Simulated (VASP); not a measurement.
## TiNi: input slips in a relaxation and what they do

Aim: see how common mistakes in a VASP relaxation show up, on TiNi. The starting structure is a computed structure from the Materials Project.

Calculated with VASP 6.6.1; Kohn-Sham DFT with plane waves and PAW; PBEsol.

### Step 1. The structure

Symmetry: Pm-3m, No. 221, cubic system. Conventional cell: a = 2.988 Å, b = 2.988 Å, c = 2.988 Å, α = 90.00°, β = 90.00°, γ = 90.00°. Nearest to Ni lie 8 Ti at 2.59 Å. Nearest to Ti lie 8 Ni at 2.59 Å. Farther neighbours are not listed.

Coordinates:

```xyz
2
Lattice="2.9881 0.0000 0.0000 0.0000 2.9881 0.0000 0.0000 0.0000 2.9881" Properties=species:S:1:pos:R:3 pbc="T T T"
Ni    0.0000    0.0000    0.0000
Ti    1.4940    1.4940    1.4940
```

### Step 2. Reference relaxation

INCAR reads:

```
SYSTEM = TiNi
PREC = Accurate
ENCUT = 450
EDIFF = 1E-06
NELM = 100
ISMEAR = 1
SIGMA = 0.1
LREAL = .FALSE.
ALGO = Normal
GGA = PS
NBANDS = 18
ISPIN = 2
MAGMOM = 1 1
LMAXMIX = 4
LORBIT = 11
LWAVE = .FALSE.
LCHARG = .FALSE.
KPAR = 2
IBRION = 2
NSW = 50
ISIF = 3
EDIFFG = -0.01
```

POSCAR reads:

```
TiNi
1.0
    2.9880661300      0.0000000000      0.0000000000
    0.0000000000      2.9880661300      0.0000000000
    0.0000000000      0.0000000000      2.9880661300
Ni Ti
1 1
Direct
    0.0000000000      0.0000000000      0.0000000000
    0.5000000000      0.5000000000      0.5000000000
```

KPOINTS reads:

```
Automatic mesh
0
Gamma
10 10 10
0 0 0
```

PAW data sets: Ni and Ti_sv (PBE family, release 64).

Launch:

```
> mpirun -np 2 vasp_std
```

Output:

```text
[banner, memory and clock lines left out]
running    2 mpi-ranks, on    1 nodes
 distrk:  each k-point on    1 cores,    2 groups
 distr:  one band on    1 cores,    1 groups

 POSCAR found type information on POSCAR NiTi
 POSCAR found :  2 types and       2 ions
|                                                                             |
|               ----> ADVICE to this user running VASP <----                  |
|                                                                             |
|     You enforced a specific xc type in the INCAR file but a different       |
|     [... a line on the potential file left out ...]
|     I HOPE YOU KNOW WHAT YOU ARE DOING!                                     |
|                                                                             |

 LDA part: xc-table for (Slater+PW92), standard interpolation
 POSCAR, INCAR and KPOINTS ok, starting setup
 FFT: planning ... GRIDC
 FFT: planning ... GRID_SOFT
 FFT: planning ... GRID
 WAVECAR not read
 entering main loop
       N       E                     dE             d eps       ncg     rms          rms(c)
DAV:   1     0.157716096639E+03    0.15772E+03   -0.10114E+04  4200   0.144E+03
DAV:   2    -0.389488379518E+01   -0.16161E+03   -0.15719E+03  4080   0.338E+02
DAV:   3    -0.171017713164E+02   -0.13207E+02   -0.13020E+02  6304   0.927E+01
DAV:   4    -0.175604005382E+02   -0.45863E+00   -0.45494E+00  4796   0.148E+01
DAV:   5    -0.175761943579E+02   -0.15794E-01   -0.15790E-01  4978   0.263E+00    0.153E+01
DAV:   6    -0.162477373650E+02    0.13285E+01   -0.16308E+01  4368   0.602E+01    0.983E+00
DAV:   7    -0.164693693170E+02   -0.22163E+00   -0.14040E+01  5032   0.472E+01    0.157E+01
DAV:   8    -0.152261020484E+02    0.12433E+01   -0.89891E+00  5086   0.308E+01    0.208E+00
DAV:   9    -0.152051556577E+02    0.20946E-01   -0.24638E-01  5824   0.614E+00    0.122E+00
DAV:  10    -0.152077564904E+02   -0.26008E-02   -0.26308E-02  4484   0.154E+00    0.858E-01
DAV:  11    -0.152053088731E+02    0.24476E-02   -0.75616E-03  5488   0.111E+00    0.314E-01
DAV:  12    -0.152051016072E+02    0.20727E-03   -0.78542E-04  5454   0.289E-01    0.185E-01
DAV:  13    -0.152049767366E+02    0.12487E-03   -0.71508E-04  5146   0.276E-01    0.384E-02
DAV:  14    -0.152049675390E+02    0.91977E-05   -0.46029E-05  4648   0.678E-02    0.190E-02
DAV:  15    -0.152049665919E+02    0.94710E-06   -0.13186E-06  3198   0.118E-02
   1 F= -.15204967E+02 E0= -.15204850E+02  d E =-.152050E+02  mag=    -0.0010
 curvature:   0.00 expect dE= 0.000E+00 dE for cont linesearch  0.000E+00
 trial: gam= 0.00000 g(F)=  0.000E+00 g(S)=  0.310E-01 ort = 0.000E+00 (trialstep = 0.100E+01)
 search vector abs. value=  0.310E-01
 bond charge predicted
       N       E                     dE             d eps       ncg     rms          rms(c)
DAV:   1    -0.160899435099E+02   -0.88498E+00   -0.13398E+01  4522   0.505E+01    0.905E+00
DAV:   2    -0.174183932212E+02   -0.13284E+01   -0.17287E+01  4290   0.601E+01    0.134E+01
DAV:   3    -0.151930156436E+02    0.22254E+01   -0.64980E+00  4888   0.393E+01    0.163E+00
DAV:   4    -0.151872864627E+02    0.57292E-02   -0.15998E-01  4650   0.304E+00    0.771E-01
DAV:   5    -0.151929439840E+02   -0.56575E-02   -0.30485E-02  5344   0.867E-01    0.503E-01
DAV:   6    -0.151991794661E+02   -0.62355E-02   -0.10831E-02  6164   0.732E-01    0.909E-02
DAV:   7    -0.151997475382E+02   -0.56807E-03   -0.20219E-03  5008   0.318E-01    0.504E-02
DAV:   8    -0.151997352592E+02    0.12279E-04   -0.14182E-04  4528   0.117E-01    0.293E-02
DAV:   9    -0.151997452242E+02   -0.99650E-05   -0.48079E-05  4080   0.608E-02    0.266E-02
DAV:  10    -0.151997432552E+02    0.19690E-05   -0.97888E-06  4586   0.396E-02    0.655E-03
DAV:  11    -0.151997431735E+02    0.81689E-07   -0.75142E-07  2632   0.883E-03
   2 F= -.15199743E+02 E0= -.15199660E+02  d E =0.522342E-02  mag=    -0.0000
 trial-energy change:    0.005223  1 .order    0.004107   -0.031046    0.039260
 step:   0.4184(harm=  0.4416)  dis= 0.00000  next Energy=   -15.211380 (dE=-0.641E-02)
 bond charge predicted
       N       E                     dE             d eps       ncg     rms          rms(c)
DAV:   1    -0.155154317070E+02   -0.31569E+00   -0.46283E+00  4552   0.309E+01    0.512E+00
DAV:   2    -0.160107982374E+02   -0.49537E+00   -0.54474E+00  4296   0.316E+01    0.110E+01
DAV:   3    -0.152367210682E+02    0.77408E+00   -0.52738E+00  5172   0.263E+01    0.178E+00
DAV:   4    -0.152138165996E+02    0.22904E-01   -0.74219E-02  5360   0.279E+00    0.941E-01
DAV:   5    -0.152096993242E+02    0.41173E-02   -0.16649E-02  6152   0.104E+00    0.451E-01
DAV:   6    -0.152109229356E+02   -0.12236E-02   -0.31519E-03  5644   0.395E-01    0.253E-01
DAV:   7    -0.152108645111E+02    0.58425E-04   -0.18593E-03  5768   0.435E-01    0.407E-02
DAV:   8    -0.152108747281E+02   -0.10217E-04   -0.99990E-05  5120   0.812E-02    0.104E-02
DAV:   9    -0.152108751589E+02   -0.43080E-06   -0.51931E-06  4778   0.223E-02
   3 F= -.15210875E+02 E0= -.15210759E+02  d E =-.590857E-02  mag=    -0.0000
 curvature:  -0.22 expect dE=-0.595E-05 dE for cont linesearch -0.595E-05
 trial: gam=-0.02862 g(F)=  0.109E-65 g(S)=  0.270E-04 ort = 0.916E-03 (trialstep = 0.884E+00)
 search vector abs. value=  0.236E-07
 reached required accuracy - stopping structural energy minimisation
```

Elapsed: 72 s, on 2 MPI ranks of AMD EPYC 7R43, shared host; peak memory 0.28 GiB.

Lines that name or quote the potential files are left out of all logs, and their timing lines are given in words.

OUTCAR, selected parts (step 2):

```text
ion  position               nearest neighbor table
   1  0.000  0.000  0.000-   2 2.59   2 2.59   2 2.59   2 2.59   2 2.59   2 2.59   2 2.59   2 2.59

  LATTYP: Found a simple cubic cell.
 ALAT       =     2.9880661300

 Subroutine GETGRP returns: Found 48 space group operations
 (whereof 48 operations were pure point group operations)

The static configuration has the point symmetry O_h .

 Found     56 irreducible k-points:

   k-points           NKPTS =     56   k-points in BZ     NKDIM =     56   number of bands    NBANDS=     18

   dimension x,y,z NGX =    24 NGY =   24 NGZ =   24
   dimension x,y,z NGXF=    48 NGYF=   48 NGZF=   48

   ENCUT  =  450.0 eV  33.07 Ry    5.75 a.u.   5.17  5.17  5.17*2*pi/ulx,y,z

   NELECT =      22.0000    total number of electrons

 k-points in reciprocal lattice and weights: Automatic mesh
   0.00000000  0.00000000  0.00000000       0.001
   0.10000000  0.00000000  0.00000000       0.006
   0.20000000  0.00000000  0.00000000       0.006
   0.30000000  0.00000000  0.00000000       0.006
   0.40000000  0.00000000  0.00000000       0.006
   0.50000000  0.00000000  0.00000000       0.003
   0.10000000  0.10000000  0.00000000       0.012
   0.20000000  0.10000000  0.00000000       0.024
   0.30000000  0.10000000  0.00000000       0.024
[...]
0.50000000  0.50000000  0.40000000       0.006
   0.50000000  0.50000000  0.50000000       0.001

 average (electrostatic) potential at core
       1 -81.7349       2 -71.1704

 E-fermi :   9.7614

 spin component 1
 k-point     1 :       0.0000    0.0000    0.0000
  band No.  band energies     occupation
    ...
      6       5.7136      1.00000
      7       5.7136      1.00000
      8       7.6745      1.00000
      9       7.6745      1.00000
     10       7.6745      1.00000
     11      10.1728     -0.00000
     12      10.1728     -0.00000
     13      12.3942      0.00000
     14      12.3942      0.00000
     15      12.3942      0.00000
    ...

 k-point     2 :       0.1000    0.0000    0.0000
  band No.  band energies     occupation
    ...
      6       5.7945      1.00000
      7       5.7969      1.00000
      8       7.6609      1.00000
      9       7.6609      1.00000
     10       7.7023      1.00000
     11      10.0879     -0.00002
     12      10.2056     -0.00000
     13      12.1310      0.00000
     14      12.1310      0.00000
     15      12.3606      0.00000
    ...

 k-point     3 :       0.2000    0.0000    0.0000
  band No.  band energies     occupation
    ...
      6       6.0037      1.00000
      7       6.0252      1.00000
      8       7.6283      1.00000
      9       7.6283      1.00000
     10       7.7770      1.00000
     11       9.8448      0.00179
     12      10.2372     -0.00000
     13      11.5452     -0.00000
     14      11.5452     -0.00000
     15      12.2705      0.00000
    ...

 k-point     4 :       0.3000    0.0000    0.0000
  band No.  band energies     occupation
    ...
      7       6.3648      1.00000
      8       7.5949      1.00000
      9       7.5949      1.00000
     10       7.8737      1.00000
     11       9.4869      1.00036
     12      10.0410     -0.00028
     13      10.9457     -0.00000
     14      10.9457     -0.00000
     15      12.1546      0.00000
     16      14.4314      0.00000
    ...

 k-point     5 :       0.4000    0.0000    0.0000
  band No.  band energies     occupation
    ...
      8       7.5746      1.00000
      9       7.5746      1.00000
     10       7.9562      1.00000
     11       9.1172      1.00000
     12       9.4743      1.00019
     13      10.5207     -0.00000
     14      10.5207     -0.00000
     15      12.0567      0.00000
     16      13.7682      0.00000
     17      23.6254      0.00000
    ...

 k-point     6 :       0.5000    0.0000    0.0000
  band No.  band energies     occupation
    ...
      8       7.5688      1.00000
      9       7.5688      1.00000
     10       7.9887      1.00000
     11       8.9408      1.00000
     12       9.1168      1.00000
     13      10.3681     -0.00000
     14      10.3681     -0.00000
     15      12.0181      0.00000
     16      13.6408      0.00000
     17      23.7669      0.00000
    ...

  Total       -0.0193151     -0.0193151     -0.0193151     -0.0000000      0.0000000     -0.0000000
  in kB       -1.1832537     -1.1832537     -1.1832537     -0.0000000      0.0000000     -0.0000000
  external PRESSURE =      -1.1832537 kB  Pullay stress =       0.0000000 kB

  energy-cutoff  :      450.00
  volume of cell :       26.15
      direct lattice vectors                 reciprocal lattice vectors
     2.968313525 -0.000000000 -0.000000000     0.336891636  0.000000000  0.000000000
    -0.000000000  2.968313525 -0.000000000     0.000000000  0.336891636  0.000000000
    -0.000000000 -0.000000000  2.968313525     0.000000000  0.000000000  0.336891636

 POSITION                                       TOTAL-FORCE (eV/Angst)
 -----------------------------------------------------------------------------------
      0.00000      0.00000      0.00000         0.000000      0.000000      0.000000
      1.48416      1.48416      1.48416        -0.000000     -0.000000      0.000000
 -----------------------------------------------------------------------------------
    total drift:                                0.000000      0.000000     -0.000000

  FREE ENERGIE OF THE ION-ELECTRON SYSTEM (eV)
  ---------------------------------------------------
  free  energy   TOTEN  =       -15.2108751589 eV

  energy  without entropy=      -15.2105278237  energy(sigma->0) =      -15.21075938

 reached required accuracy - stopping structural energy minimisation

 total charge
# of ion       s       p       d       tot
------------------------------------------
    1        0.594   0.498   8.325   9.417
    2        2.246   6.176   1.867  10.289
--------------------------------------------------
tot          2.840   6.673  10.192  19.705

 magnetization (x)
# of ion       s       p       d       tot
------------------------------------------
    1        0.000   0.000  -0.000  -0.000
    2        0.000  -0.000  -0.000  -0.000
--------------------------------------------------
tot          0.000  -0.000  -0.000  -0.000

[... 4 further parts left out ...]
```

CONTCAR:

```
TiNi
   1.00000000000000
     2.9683135250858079   -0.0000000000000000   -0.0000000000000000
    -0.0000000000000000    2.9683135250858079   -0.0000000000000000
    -0.0000000000000000   -0.0000000000000000    2.9683135250858079
  Ni              Ti
     1     1
Direct
     0.0000000000000000    0.0000000000000000    0.0000000000000000
     0.5000000000000000    0.5000000000000000    0.5000000000000000
```

The moments of the start collapse, so the state is non-magnetic; other starts or orders were not tried. The PAW data sets were made with PBE, which is usual practice but a small mismatch for other functionals. The run keeps the 48 symmetry operations of its start, so it cannot find a distortion of lower symmetry.

The reference relaxation ends at 13.077 Å³ an atom.

### Step 3. Relaxation with too few electronic steps

A slip made on purpose: too few electronic steps. Against step 2 the input has NELM = 4 (also changed: NSW).

INCAR: that of step 2 with these lines changed.

```diff
@@ -4,3 +4,3 @@
 EDIFF = 1E-06
-NELM = 100
+NELM = 4
 ISMEAR = 1
@@ -19,3 +19,3 @@
 IBRION = 2
-NSW = 50
+NSW = 30
 ISIF = 3
```

POSCAR is that of step 2.

KPOINTS is that of step 2.

Launch:

```
> mpirun -np 2 vasp_std
```

Output:

```text
[banner, memory and clock lines left out]
running    2 mpi-ranks, on    1 nodes
[...]
[... a notice as in an earlier step ...]

 LDA part: xc-table for (Slater+PW92), standard interpolation
 POSCAR, INCAR and KPOINTS ok, starting setup
[...]
entering main loop
       N       E                     dE             d eps       ncg     rms          rms(c)
[... 4 cycles as in an earlier step ...]
|                                                                             |
|           W    W    AA    RRRRR   N    N  II  N    N   GGGG   !!!           |
|           W    W   A  A   R    R  NN   N  II  NN   N  G    G  !!!           |
|           W    W  A    A  R    R  N N  N  II  N N  N  G       !!!           |
|           W WW W  AAAAAA  RRRRR   N  N N  II  N  N N  G  GGG   !            |
|           WW  WW  A    A  R   R   N   NN  II  N   NN  G    G                |
|           W    W  A    A  R    R  N    N  II  N    N   GGGG   !!!           |
|                                                                             |
[...]
|     EEEEE    RRRRRR   RRRRRR   O     O  RRRRRR       #       #       #      |
|     E        R   R    R   R    O     O  R   R                               |
|     E        R    R   R    R   O     O  R    R      ###     ###     ###     |
|     EEEEEEE  R     R  R     R  OOOOOOO  R     R     ###     ###     ###     |
|                                                                             |
|     Orbital orthonormalization failed in the inversion of matrix            |
|     LAPACK: Routine ZPOTRF failed! kpoint: 1 spin: 1                        |
|                                                                             |
|     Possible solutions for this issue are:                                  |
|     - Please check whether the atoms are too close to each other.           |
|     - Decreasing POTIM might help during relaxations or MDs.                |
|     - Deleting CHGCAR or WAVECAR if incompatible with the structure.        |
|     - Try calculating without symmetrizing (ISYM = 0 or ISYM = -1).         |
|     - As last resort: using a different PAW for some of the atoms.          |
|                                                                             |
|       ---->  I REFUSE TO CONTINUE WITH THIS SICK JOB ... BYE!!! <----       |
|                                                                             |

1
1
```

The job ended after 9 s (2 MPI ranks).

VASP stopped with this message: “Orbital orthonormalization failed in the inversion of matrix LAPACK: Routine ZPOTRF failed! kpoint: 1 spin: 1”.

### Step 4. Relaxation with the cell held fixed (ISIF = 2)

A slip made on purpose: the cell held fixed (ISIF = 2). Against step 2 the input has ISIF = 2 (also changed: NELM).

INCAR: that of step 3 with these lines changed.

```diff
@@ -4,3 +4,3 @@
 EDIFF = 1E-06
-NELM = 4
+NELM = 60
 ISMEAR = 1
@@ -19,4 +19,4 @@
 IBRION = 2
-NSW = 30
-ISIF = 3
+NSW = 50
+ISIF = 2
 EDIFFG = -0.01
```

POSCAR is that of step 3.

KPOINTS is that of step 3.

Launch:

```
> mpirun -np 2 vasp_std
```

Output:

```text
[... set-up lines as in an earlier step ...]
 entering main loop
       N       E                     dE             d eps       ncg     rms          rms(c)
[... 15 cycles as in an earlier step ...]
   1 F= -.15204967E+02 E0= -.15204850E+02  d E =-.152050E+02  mag=    -0.0010
[...]
reached required accuracy - stopping structural energy minimisation
```

The job ended after 24 s (2 MPI ranks; peak memory 0.27 GiB; 47 s of CPU time).

OUTCAR, selected parts (step 4):

```text
  Total       -0.6550026     -0.6550026     -0.6550026     -0.0000000     -0.0000000     -0.0000000
  in kB      -39.3353457    -39.3353457    -39.3353457     -0.0000000     -0.0000000     -0.0000000
  external PRESSURE =     -39.3353457 kB  Pullay stress =       0.0000000 kB

 POSITION                                       TOTAL-FORCE (eV/Angst)
 -----------------------------------------------------------------------------------
      0.00000      0.00000      0.00000         0.000000      0.000000      0.000000
      1.49403      1.49403      1.49403         0.000000      0.000000      0.000000
 -----------------------------------------------------------------------------------
    total drift:                                0.000000      0.000000     -0.000000

  FREE ENERGIE OF THE ION-ELECTRON SYSTEM (eV)
  ---------------------------------------------------
  free  energy   TOTEN  =       -15.2049665919 eV

  energy  without entropy=      -15.2046176823  energy(sigma->0) =      -15.20485029

 magnetization (x)
# of ion       s       p       d       tot
------------------------------------------
    1        0.000  -0.000  -0.000  -0.000
    2       -0.000  -0.000  -0.001  -0.001
--------------------------------------------------
tot         -0.000  -0.000  -0.001  -0.001

[... 2 parts as in an earlier step ...]

[... 2 further parts left out ...]
[key lines of the parts left out:]
E-fermi :   9.5044
```

With the cell held fixed (ISIF = 2) the cell ends at 13.340 Å³ an atom, +2.01 % from the reference.

(Continued in part 2 of 2.)

[Lines on the potential files, build, host, timing and source positions are cut from VASP's logs without a mark.]

[Logs are printed without paths, hosts, clocks, repeated set-up lines and the standing remarks that a program may print on its own settings, such as how far it seeks lower states.]

[Hosts, paths, dates, database ids (printed as entryN), source tags and the programs' standing remarks are cut or masked in the printed files.]
